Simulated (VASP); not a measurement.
# Ta2O5 (P2/m) in VASP: further runs

The runs below take Ta2O5 through single point, with r2SCAN.

Everything below comes from runs of VASP 6.6.1. Logs are shortened: lines on timing, memory, paths and dates and some standing lists are left out, and cuts for length are marked.

## (1) The cell of the first run

The typed cell holds 7 atoms: a = 3.895 Å, b = 3.916 Å, c = 6.896 Å, α = 90.00°, β = 106.42°, γ = 90.00°.

## (2) Single point, r2SCAN (equal strain along all axes, cell held: +1.5 %, then relaxed in part)

POSCAR

```
Ta2O5
1.0
    3.8954562275      0.0000000000      0.0000000000
    0.0000000000      3.9157787694      0.0000000000
   -1.9491656019      0.0000000000      6.6149351128
Ta O
2 5
Direct
    0.6454407325      0.0000000000      0.7909016810
    0.3545592675      0.0000000000      0.2090983190
    0.6481719804      0.5000000000      0.7965439326
    0.3518280196      0.5000000000      0.2034560674
    0.1853868278      0.0000000000      0.8708286030
    0.8146131722      0.0000000000      0.1291713970
    0.5000000000      0.0000000000      0.5000000000
```

INCAR.step1

```
  PREC = Accurate
  ENCUT = 520
  ISMEAR = 0
  SIGMA = 0.02
  LREAL = F
  LASPH = T
  NELM = 80
  NBANDS = 35
  GGA = PE
  ALGO = Normal
  EDIFF = 1E-4
  LWAVE = T
  LCHARG = F
```

INCAR.step2

```
  PREC = Accurate
  ENCUT = 520
  EDIFF = 1E-6
  ISMEAR = 0
  SIGMA = 0.02
  LREAL = F
  LASPH = T
  NELM = 80
  ALGO = Normal
  ISIF = 2
  LWAVE = F
  LCHARG = F
  METAGGA = R2SCAN
  LMIXTAU = T
  NBANDS = 35
  ISTART = 1
```

KPOINTS

```
regular mesh
0
Gamma
  6 6 4
```

Potentials or basis: VASP PAW PBE potentials, release 64 (Ta_pv, O).

Started as:

```console
$ cat potpaw_PBE.64/Ta_pv/POTCAR potpaw_PBE.64/O/POTCAR > POTCAR
$ cp INCAR.step1 INCAR
$ mpirun -np 1 vasp_std > vasp.out
$ cp INCAR.step2 INCAR
$ mpirun -np 1 vasp_std > vasp.out
```

OUTCAR:

```text
PREC = Accurate
   ENCUT = 520
   EDIFF = 1E-6
   ISMEAR = 0
   LREAL = F
   LASPH = T
   NELM = 80
   ISIF = 2
   METAGGA = R2SCAN
   ISTART = 1

 ion  position               nearest neighbor table
   1  0.645  0.000  0.791-   7 1.92   3 1.96   3 1.96   5 2.02   5 2.02   6 2.24   2 3.38   2 3.38

   2  0.355  0.000  0.209-   7 1.92   4 1.96   4 1.96   6 2.02   6 2.02   5 2.24   1 3.38   1 3.38

   3  0.648  0.500  0.797-   1 1.96   1 1.96
   4  0.352  0.500  0.203-   2 1.96   2 1.96
   5  0.185  0.000  0.871-   1 2.02   1 2.02   2 2.24
   6  0.815  0.000  0.129-   2 2.02   2 2.02   1 2.24
   7  0.500  0.000  0.500-   1 1.92   2 1.92

  LATTYP: Found a simple monoclinic cell.
 ALAT       =     3.8954562275
 B/A-ratio  =     1.0052169863
 C/A-ratio  =     1.7700926016
 COS(beta)  =    -0.2822626245

  Lattice vectors:

 A1 = (   3.8954562275,   0.0000000000,   0.0000000000)
 A2 = (   0.0000000000,  -3.9157787694,   0.0000000000)
 A3 = (  -1.9462906256,   0.0000000000,  -6.6149351128)

Analysis of symmetry for initial positions (statically):
=====================================================================
 Subroutine PRICEL returns:
 Original cell was already a primitive cell.

 Routine SETGRP: Setting up the symmetry group for a
 simple monoclinic supercell.

 Subroutine GETGRP returns: Found  4 space group operations
 (whereof  4 operations were pure point group operations)
 out of a pool of  4 trial point group operations.

The static configuration has the point symmetry C_2h.

Analysis of symmetry for dynamics (positions and initial velocities):
=====================================================================
 Subroutine PRICEL returns:
 Original cell was already a primitive cell.

 Routine SETGRP: Setting up the symmetry group for a
 simple monoclinic supercell.

 Subroutine GETGRP returns: Found  4 space group operations
 (whereof  4 operations were pure point group operations)
 out of a pool of  4 trial point group operations.

The dynamic configuration has the point symmetry C_2h.

 Subroutine INISYM returns: Found  4 space group operations
 (whereof  4 operations are pure point group operations),
 and found     1 'primitive' translations

----------------------------------------------------------------------------------------

                                     Primitive cell

  volume of cell :     100.9025

  direct lattice vectors                    reciprocal lattice vectors
     3.895456227  0.000000000  0.000000000     0.256709341  0.000000000  0.075642317
     0.000000000  3.915778769  0.000000000     0.000000000  0.255377042  0.000000000
    -1.949165602  0.000000000  6.614935113     0.000000000  0.000000000  0.151173063

  length of vectors
     3.895456227  3.915778769  6.896130298     0.267621833  0.255377042  0.151173063

  position of ions in fractional coordinates (direct lattice)
     0.645440732  0.000000000  0.790901681
     0.354559268  0.000000000  0.209098319
     0.648171980  0.500000000  0.796543933
     0.351828020  0.500000000  0.203456067
     0.185386828  0.000000000  0.870828603
     0.814613172  0.000000000  0.129171397
     0.500000000  0.000000000  0.500000000

  ion indices of the primitive-cell ions
   primitive index   ion index
                 1           1
                 2           2
                 3           3
                 4           4
                 5           5
                 6           6
                 7           7

----------------------------------------------------------------------------------------

 KPOINTS: regular mesh

Automatic generation of k-mesh.
 Grid dimensions read from file:
 generate k-points for:    6    6    4

 Generating k-lattice:

  Cartesian coordinates                     Fractional coordinates (reciprocal lattice)
     0.042784890  0.000000000  0.012607053     0.166666667  0.000000000  0.000000000
     0.000000000  0.042562840  0.000000000     0.000000000  0.166666667  0.000000000
     0.000000000  0.000000000  0.037793266     0.000000000  0.000000000  0.250000000

  Length of vectors
     0.044603639  0.042562840  0.037793266

  Shift w.r.t. Gamma in fractional coordinates (k-lattice)
     0.000000000  0.000000000  0.000000000

 Subroutine IBZKPT returns following result:
 ===========================================

 Found     56 irreducible k-points:

 Following reciprocal coordinates:
            Coordinates               Weight
  0.000000  0.000000  0.000000      1.000000
  0.166667  0.000000 -0.000000      2.000000
  0.333333  0.000000 -0.000000      2.000000
  0.500000  0.000000  0.000000      1.000000
  0.000000  0.166667  0.000000      2.000000
  0.166667  0.166667 -0.000000      4.000000
[... 16 lines left out ...]
  0.000000  0.166667  0.250000      4.000000
  0.166667  0.166667  0.250000      4.000000
 [... further k-points ...]
   k-points           NKPTS =     56   k-points in BZ     NKDIM =     56   number of bands    NBANDS=     35
   number of dos      NEDOS =    301   number of ions     NIONS =      7
   total plane-waves  NPLWV =  48600
   dimension x,y,z NGX =    30 NGY =   30 NGZ =   54
   dimension x,y,z NGXF=    60 NGYF=   60 NGZF=  108
   ions per type =               2   5
   NGX,Y,Z   is equivalent  to a cutoff of  12.80, 12.74, 13.02 a.u.
   NGXF,Y,Z  is equivalent  to a cutoff of  25.61, 25.47, 26.04 a.u.
 SYSTEM =  unknown system
   PREC   = accura    normal or accurate (medium, high low for compatibility)
   ISTART =      1    job   : 0-new  1-cont  2-samecut
   ICHARG =      0    charge: 1-file 2-atom 10-const
   ISPIN  =      1    spin polarized calculation?
   LNONCOLLINEAR =      F non collinear calculations
   LSORBIT =      F    spin-orbit coupling
   LASPH  =      T    aspherical Exc in radial PAW
   ENCUT  =  520.0 eV  38.22 Ry    6.18 a.u.   7.24  7.28 12.82*2*pi/ulx,y,z
   NELM   =     80;   NELMIN=  2; NELMDL=  0     # of ELM steps
   EDIFF  = 0.1E-05   stopping-criterion for ELM
   LREAL  =      F    real-space projection
   EDIFFG = 0.1E-04   stopping-criterion for IOM
   NSW    =      0    number of steps for IOM
   IBRION =     -1    ionic relax: 0-MD 1-quasi-New 2-CG
   NFREE  =      0    steps in history (QN), initial steepest desc. (CG)
   ISIF   =      2    stress and relaxation
   ISYM   =      2    0-nonsym 1-usesym 2-fastsym
   POTIM  = 0.5000    time-step for ionic-motion
   TEBEG  =    0.0;   TEEND  =   0.0 temperature during run
   PSTRESS=    0.0 pullay stress
   NELECT =      52.0000    total number of electrons
   NUPDOWN=      -1.0000    fix difference up-down
   EMIN   =  10.00;   EMAX   =-10.00  energy-range for DOS
   EFERMI =   0.00;   METHOD = LEGACY
   ISMEAR =     0;   SIGMA  =   0.02  broadening in eV -4-tet -1-fermi 0-gaus
   EFERMI_NEDOS =   21; number of points for ismear=-14 and -15
   IALGO  =     38    algorithm
   IMIX   =      4    mixing-type and parameters
     AMIX     =   0.40;   BMIX     =  1.00
     AMIX_MAG =   1.60;   BMIX_MAG =  1.00
  volume/ion in A,a.u.               =      14.41        97.27
  Fermi-wavevector in a.u.,A,eV,Ry     =   1.312528  2.480318 23.439163  1.722730
  Thomas-Fermi vector in A             =   2.442914
   LORBIT       =      0    0 simple, 1 ext, 2 COOP (PROOUT), +10 PAW based schemes
   METAGGA = R2SCAN    functional components
   LHFCALC =     F    Hartree Fock is set to
   AEXX    =    0.0000 exact exchange contribution
   IVDW    =     0    specifies the selected vdW correction
   LEPSILON=     F    determine dielectric tensor
   LRPA    =     F    only Hartree local field effects (RPA)
 non-spin polarized calculation
 Gauss-broadening in eV      SIGMA  =   0.02
  energy-cutoff  :      520.00
  volume of cell :      100.90
 maximum number of plane-waves:      2742
 NGX is ok and might be reduce to    30
   NGX = 15   NGY = 15   NGZ = 25

 number of electron      51.9999991 magnetization

 Free energy of the ion-electron system (eV)
  ---------------------------------------------------
  ext. energy  EPLUGINS =         0.00000000
  ---------------------------------------------------
  free energy    TOTEN  =      -148.43249128 eV

  energy without entropy =     -148.43249128  energy(sigma->0) =     -148.43249128

 E-fermi :   0.5081     XC(G=0): -10.3900

 val. band max:        0.3547531245   @ k =   0.5000   0.5000   0.0000
 cond. band min:       2.8924574572   @ k =   0.0000   0.0000   0.5000
 fundamental gap:      2.5377043327
 Fermi energy:         0.5080588792

 k-point     1 :       0.0000    0.0000    0.0000
  band No.  band energies     occupation
      1     -35.6200      2.00000
      2     -35.4484      2.00000
      3     -35.4079      2.00000
      4     -35.4015      2.00000
      5     -35.2505      2.00000
      6     -35.2346      2.00000
[... 27 lines left out ...]
     34       7.5493      0.00000
     35       7.6938      0.00000

 k-point     2 :       0.1667    0.0000   -0.0000
  band No.  band energies     occupation
      1     -35.6152      2.00000
      2     -35.4830      2.00000
      3     -35.4229      2.00000
      4     -35.4066      2.00000
      5     -35.2486      2.00000
      6     -35.2348      2.00000
[... 27 lines left out ...]
     34       7.6233      0.00000
     35       8.0825      0.00000

 k-point     3 :       0.3333    0.0000   -0.0000
  band No.  band energies     occupation
      1     -35.6078      2.00000
      2     -35.5433      2.00000
      3     -35.4582      2.00000
      4     -35.4169      2.00000
      5     -35.2440      2.00000
      6     -35.2358      2.00000
[... 27 lines left out ...]
     34       7.9081      0.00000
     35       8.5928      0.00000

 k-point     4 :       0.5000    0.0000    0.0000
  band No.  band energies     occupation
      1     -35.6049      2.00000
      2     -35.5746      2.00000
      3     -35.4697      2.00000
      4     -35.4258      2.00000
      5     -35.2404      2.00000
      6     -35.2377      2.00000
[... 27 lines left out ...]
     34       8.4836      0.00000
     35       8.5517      0.00000

 k-point     5 :       0.0000    0.1667    0.0000
  band No.  band energies     occupation
      1     -35.6189      2.00000
      2     -35.4473      2.00000
      3     -35.4070      2.00000
      4     -35.4005      2.00000
      5     -35.2795      2.00000
      6     -35.2631      2.00000
[... 638 lines left out ...]
 k-point    22 :      -0.1667    0.0000    0.2500
  band No.  band energies     occupation
      1     -35.6065      2.00000
      2     -35.4849      2.00000
      3     -35.4254      2.00000
      4     -35.4113      2.00000
      5     -35.2482      2.00000
      6     -35.2352      2.00000
[... 27 lines left out ...]
     34       7.3247      0.00000
     35       8.2238      0.00000

 k-point    23 :       0.0000    0.1667    0.2500
  band No.  band energies     occupation
      1     -35.5912      2.00000
      2     -35.4487      2.00000
      3     -35.4360      2.00000
      4     -35.3991      2.00000
      5     -35.2783      2.00000
      6     -35.2644      2.00000
[... 27 lines left out ...]
     34       7.0164      0.00000
     35       8.4143      0.00000

 k-point    24 :       0.1667    0.1667    0.2500
  band No.  band energies     occupation
      1     -35.5744      2.00000
      2     -35.4942      2.00000
      3     -35.4429      2.00000
      4     -35.4136      2.00000
      5     -35.2758      2.00000
      6     -35.2651      2.00000
[... 27 lines left out ...]
     34       7.6298      0.00000
     35       8.9694      0.00000

 [... further k-points ...]

------------------------ aborting loop because EDIFF is reached ----------------------------------------

  FORCE on cell =-STRESS in cart. coord.  units (eV):
  Direction    XX          YY          ZZ          XY          YZ          ZX
  --------------------------------------------------------------------------------------
  -------------------------------------------------------------------------------------
  Total       -5.0217199     -6.3905096     -4.9719110      0.0000000      0.0000000      0.0056579
  in kB      -79.7372043   -101.4714827    -78.9463149      0.0000000      0.0000000      0.0898386
  external PRESSURE =     -86.7183340 kB  Pullay stress =       0.0000000 kB

 VOLUME and BASIS-vectors are now :
 -----------------------------------------------------------------------------
  energy-cutoff  :      520.00
  volume of cell :      100.90
      direct lattice vectors                 reciprocal lattice vectors
     3.895456227  0.000000000  0.000000000     0.256709341  0.000000000  0.075642317
     0.000000000  3.915778769  0.000000000     0.000000000  0.255377042  0.000000000
    -1.949165602  0.000000000  6.614935113     0.000000000  0.000000000  0.151173063

 POSITION                                       TOTAL-FORCE (eV/Angst)
 -----------------------------------------------------------------------------------
      0.97269      0.00000      5.23176        -0.001143      0.000000      0.024294
      0.97360      0.00000      1.38317         0.001143     -0.000000     -0.024294
      0.97233      1.95789      5.26909        -0.000138      0.000000      0.001496
      0.97396      1.95789      1.34585         0.000138      0.000000     -0.001496
     -0.97522      0.00000      5.76047        -0.001773      0.000000     -0.001577
      2.92151      0.00000      0.85446         0.001773      0.000000      0.001577
      0.97315      0.00000      3.30747         0.000000      0.000000      0.000000
 -----------------------------------------------------------------------------------
    total drift:                               -0.000000      0.000000      0.000000

  FREE ENERGIE OF THE ION-ELECTRON SYSTEM (eV)
  ---------------------------------------------------
  free  energy   TOTEN  =      -148.4324912846 eV

  energy  without entropy=     -148.4324912846  energy(sigma->0) =     -148.43249128
```

It took 11 min on 1 thread of AMD EPYC 9R45 (Zen 5), shared host; peak memory 0.29 GiB.

Results:

| Quantity | Value |
| --- | --- |
| Free energy | -148.4325 eV |
| Pressure | -8.7 GPa |
| Largest force | 0.024 eV/Å |
| Band gap on the k mesh | 2.54 eV (least direct gap 3.15 eV) |

Forces on the atoms (eV/Å):
```
Ta  -0.001  0.000  0.024
Ta   0.001  0.000 -0.024
O    0.000  0.000  0.001
O    0.000  0.000 -0.001
O   -0.002  0.000 -0.002
O    0.002  0.000  0.002
O    0.000  0.000  0.000
```

Caveat: the cell differs from its parent crystal (equal strain along all axes, cell held: +1.5 %, then relaxed in part); the cell stands under tension; the PAW data sets were made with another functional, which shifts forces and pressure a little; spin-orbit coupling is left out, which moves the levels of the heavy elements. A k mesh can miss the band edges.

## (3) Single point, r2SCAN (equal strain along all axes, cell held: +3.0 %, then relaxed in part)

POSCAR

```
Ta2O5
1.0
    3.9530245462      0.0000000000      0.0000000000
    0.0000000000      3.9736474212      0.0000000000
   -1.9779710048      0.0000000000      6.7126927746
Ta O
2 5
Direct
    0.6452103144      0.0000000000      0.7903466606
    0.3547896856      0.0000000000      0.2096533394
    0.6473663206      0.5000000000      0.7948293467
    0.3526336794      0.5000000000      0.2051706533
    0.1856313324      0.0000000000      0.8712389715
    0.8143686676      0.0000000000      0.1287610285
    0.5000000000      0.0000000000      0.5000000000
```

INCAR.step1

```
PREC = Accurate
ENCUT = 520
ISMEAR = 0
SIGMA = 0.02
LREAL = F
LASPH = T
NELM = 100
NBANDS = 35
GGA = PE
ALGO = Normal
EDIFF = 1E-4
LWAVE = T
LCHARG = F
```

INCAR.step2

```
PREC = Accurate
ENCUT = 520
EDIFF = 1E-6
ISMEAR = 0
SIGMA = 0.02
LREAL = F
LASPH = T
NELM = 100
ALGO = Normal
ISIF = 2
LWAVE = F
LCHARG = F
METAGGA = R2SCAN
LMIXTAU = T
NBANDS = 35
ISTART = 1
```

KPOINTS is that of step 2.

Potentials or basis: VASP PAW PBE potentials, release 64 (Ta_pv, O).

Started as:

```console
$ cat potpaw_PBE.64/Ta_pv/POTCAR potpaw_PBE.64/O/POTCAR > POTCAR
$ cp INCAR.step1 INCAR
$ mpirun -np 1 vasp_std > vasp.out
$ cp INCAR.step2 INCAR
$ mpirun -np 1 vasp_std > vasp.out
```

Run time: 11 min. Hardware: 1 thread of AMD EPYC 9R45 (Zen 5), shared host; peak memory 0.3 GiB.

It converged, with:

```
Free energy            : -148.0733 eV
Pressure               : -16.7 GPa
Largest force          : 0.008 eV/Å
Band gap on the k mesh : 2.42 eV (least direct gap 2.99 eV)
```

Forces on the atoms (eV/Å):
```
Ta  -0.002  0.000  0.007
Ta   0.002  0.000 -0.007
O    0.000  0.000  0.003
O    0.000  0.000 -0.003
O   -0.005  0.000 -0.001
O    0.005  0.000  0.001
O    0.000  0.000  0.000
```

Stress tensor (GPa, compression positive):
```
-15.22   0.00   0.01
  0.00 -19.59   0.00
  0.01   0.00 -15.30
```

Levels at points of the mesh, in eV from the valence-band top:
| k point | band 23 | band 24 | band 25 | band 26 | band 27 | band 28 | band 29 | band 30 |
| --- | --- | --- | --- | --- | --- | --- | --- | --- |
| (0.00, 0.00, 0.00) | -0.92 | -0.74 | -0.72 | -0.54 | 2.45 | 2.77 | 2.89 | 4.30 |
| (0.50, 0.00, 0.00) | -1.34 | -1.32 | -0.84 | -0.66 | 2.66 | 3.13 | 3.96 | 4.50 |
| (0.00, 0.50, 0.00) | -2.16 | -1.93 | -1.52 | -0.25 | 4.29 | 5.32 | 5.48 | 5.53 |
| (0.50, 0.50, 0.00) | -1.97 | -0.58 | -0.11 | 0.00 | 3.19 | 4.82 | 5.40 | 5.95 |
| (0.00, 0.00, 0.50) | -0.98 | -0.97 | -0.76 | -0.70 | 2.42 | 2.81 | 2.91 | 4.13 |
| (0.50, 0.00, 0.50) | -1.34 | -1.32 | -0.84 | -0.66 | 2.67 | 3.13 | 3.96 | 4.50 |
| (0.00, 0.50, 0.50) | -2.14 | -1.61 | -1.19 | -0.29 | 4.11 | 5.30 | 5.37 | 5.50 |
| (0.50, 0.50, 0.50) | -1.97 | -0.58 | -0.11 | 0.00 | 3.19 | 4.82 | 5.40 | 5.94 |

Caveat: the cell differs from its parent crystal (equal strain along all axes, cell held: +3.0 %, then relaxed in part); the cell stands under tension; the PAW data sets were made with another functional, which shifts forces and pressure a little; spin-orbit coupling is left out, which moves the levels of the heavy elements.
